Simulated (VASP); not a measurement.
## TiAu: equation of state with LDA

TiAu:

```
CELL_PARAMETERS angstrom
3.19066 0.00000 0.00000
0.00000 3.19066 0.00000
0.00000 0.00000 3.19066
ATOMIC_POSITIONS crystal
Au 0.00000 0.00000 0.00000
Ti 0.50000 0.50000 0.50000
```

Measurements of this composition are mostly on another form, of space group No. 51.

```yaml
Program: VASP 6.6.1
Task: equation of state
Functional: LDA
Potentials_or_basis: VASP PAW LDA potentials, release 64 (Au, Ti_sv)
Cutoff: 520 eV
k_mesh: 8 × 8 × 8
Occupations: fermi-dirac, width 0.05 eV
Spin: no spin polarisation
Ladder: gaps
Further_INCAR_settings: ALGO = Normal; EDIFF = 1e-06
```

```
Equilibrium volume                      : 16.24 Å³/atom
Bulk modulus                            : 171 GPa
Pressure derivative of the bulk modulus : 4.8 (rough: it moves with the points fitted)
```

Energy against volume, from the lowest point:
```
volume (Å³/atom)  energy (meV/atom)
          15.591              15.17
          15.916               3.68
          16.241               0.00
          16.566               3.25
          16.891              12.70
```

All runs of the series together: 45 s on 1 thread of Intel(R) Xeon(R) Platinum 8259CL CPU @ 2.50GHz (Skylake/Cascade Lake), with other jobs on the host.

The run has no spin-orbit coupling, so splittings on Au are missing.
